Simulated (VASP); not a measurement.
A run of VASP 6.6.1 is set up as follows.

File INCAR:

```
PREC     = Accurate       # precision mode
ENCUT    = 520            # plane-wave cutoff, eV
EDIFF    = 1E-6           # SCF threshold, eV
ISMEAR   = 0              # smearing method
SIGMA    = 0.01           # smearing width, eV
LREAL    = F              # projectors in reciprocal space
LASPH    = T              # aspherical terms in the spheres
NELM     = 100            # most SCF steps
ALGO     = Normal         # electronic algorithm
ISIF     = 2              # what is computed and relaxed
LWAVE    = F              # write WAVECAR
LCHARG   = F              # write CHGCAR
GGA      = PS             # functional
NBANDS   = 36             # bands
```

File KPOINTS:

```
Automatic mesh
0
Gamma
  5 5 2
```

The input POSCAR:

```
CdHClO
1.0
    3.6587777211      0.0000000000      0.0000000000
   -1.8293888605      3.1685944533      0.0000000000
    0.0000000000      0.0000000000     10.2110681809
Cd H Cl O
2 2 2 2
Direct
    0.3333333333      0.6666666667      0.0078740722
    0.6666666667      0.3333333333      0.5078740722
    0.0000000000      0.0000000000      0.1826489704
    0.0000000000      0.0000000000      0.6826489704
    0.3333333333      0.6666666667      0.3433393696
    0.6666666667      0.3333333333      0.8433393696
    0.0000000000      0.0000000000      0.0865475878
    0.0000000000      0.0000000000      0.5865475878
```

Potentials or basis: VASP PAW PBE potentials, release 64 (Cd, H, Cl, O).

Command:

```console
$ cat potpaw_PBE.64/Cd/POTCAR potpaw_PBE.64/H/POTCAR potpaw_PBE.64/Cl/POTCAR potpaw_PBE.64/O/POTCAR > POTCAR
$ mpirun -np 1 vasp_std > vasp.out
```

Problem. Predict the largest force.

Solution. 0.144 eV/Å.

Problem. Estimate the pressure.

Solution. 0.6 GPa.

Problem. What does it give for the band gap on the k mesh?

Solution. 2.43 eV, direct.

Forces on the atoms (eV/Å):
```
Cd   0.000  0.000 -0.032
Cd   0.000  0.000 -0.032
H    0.000  0.000  0.144
H    0.000  0.000  0.144
Cl   0.000  0.000 -0.045
Cl   0.000  0.000 -0.045
O    0.000  0.000 -0.067
O    0.000  0.000 -0.067
```

Caveat: the PAW data sets were made with another functional, which shifts forces and pressure a little.

The PBEsol single point behind this (8 atoms in its input) took 30 s on one MPI rank of Intel Xeon 6975P-C (Granite Rapids). The host was shared with other jobs, which can slow a run.
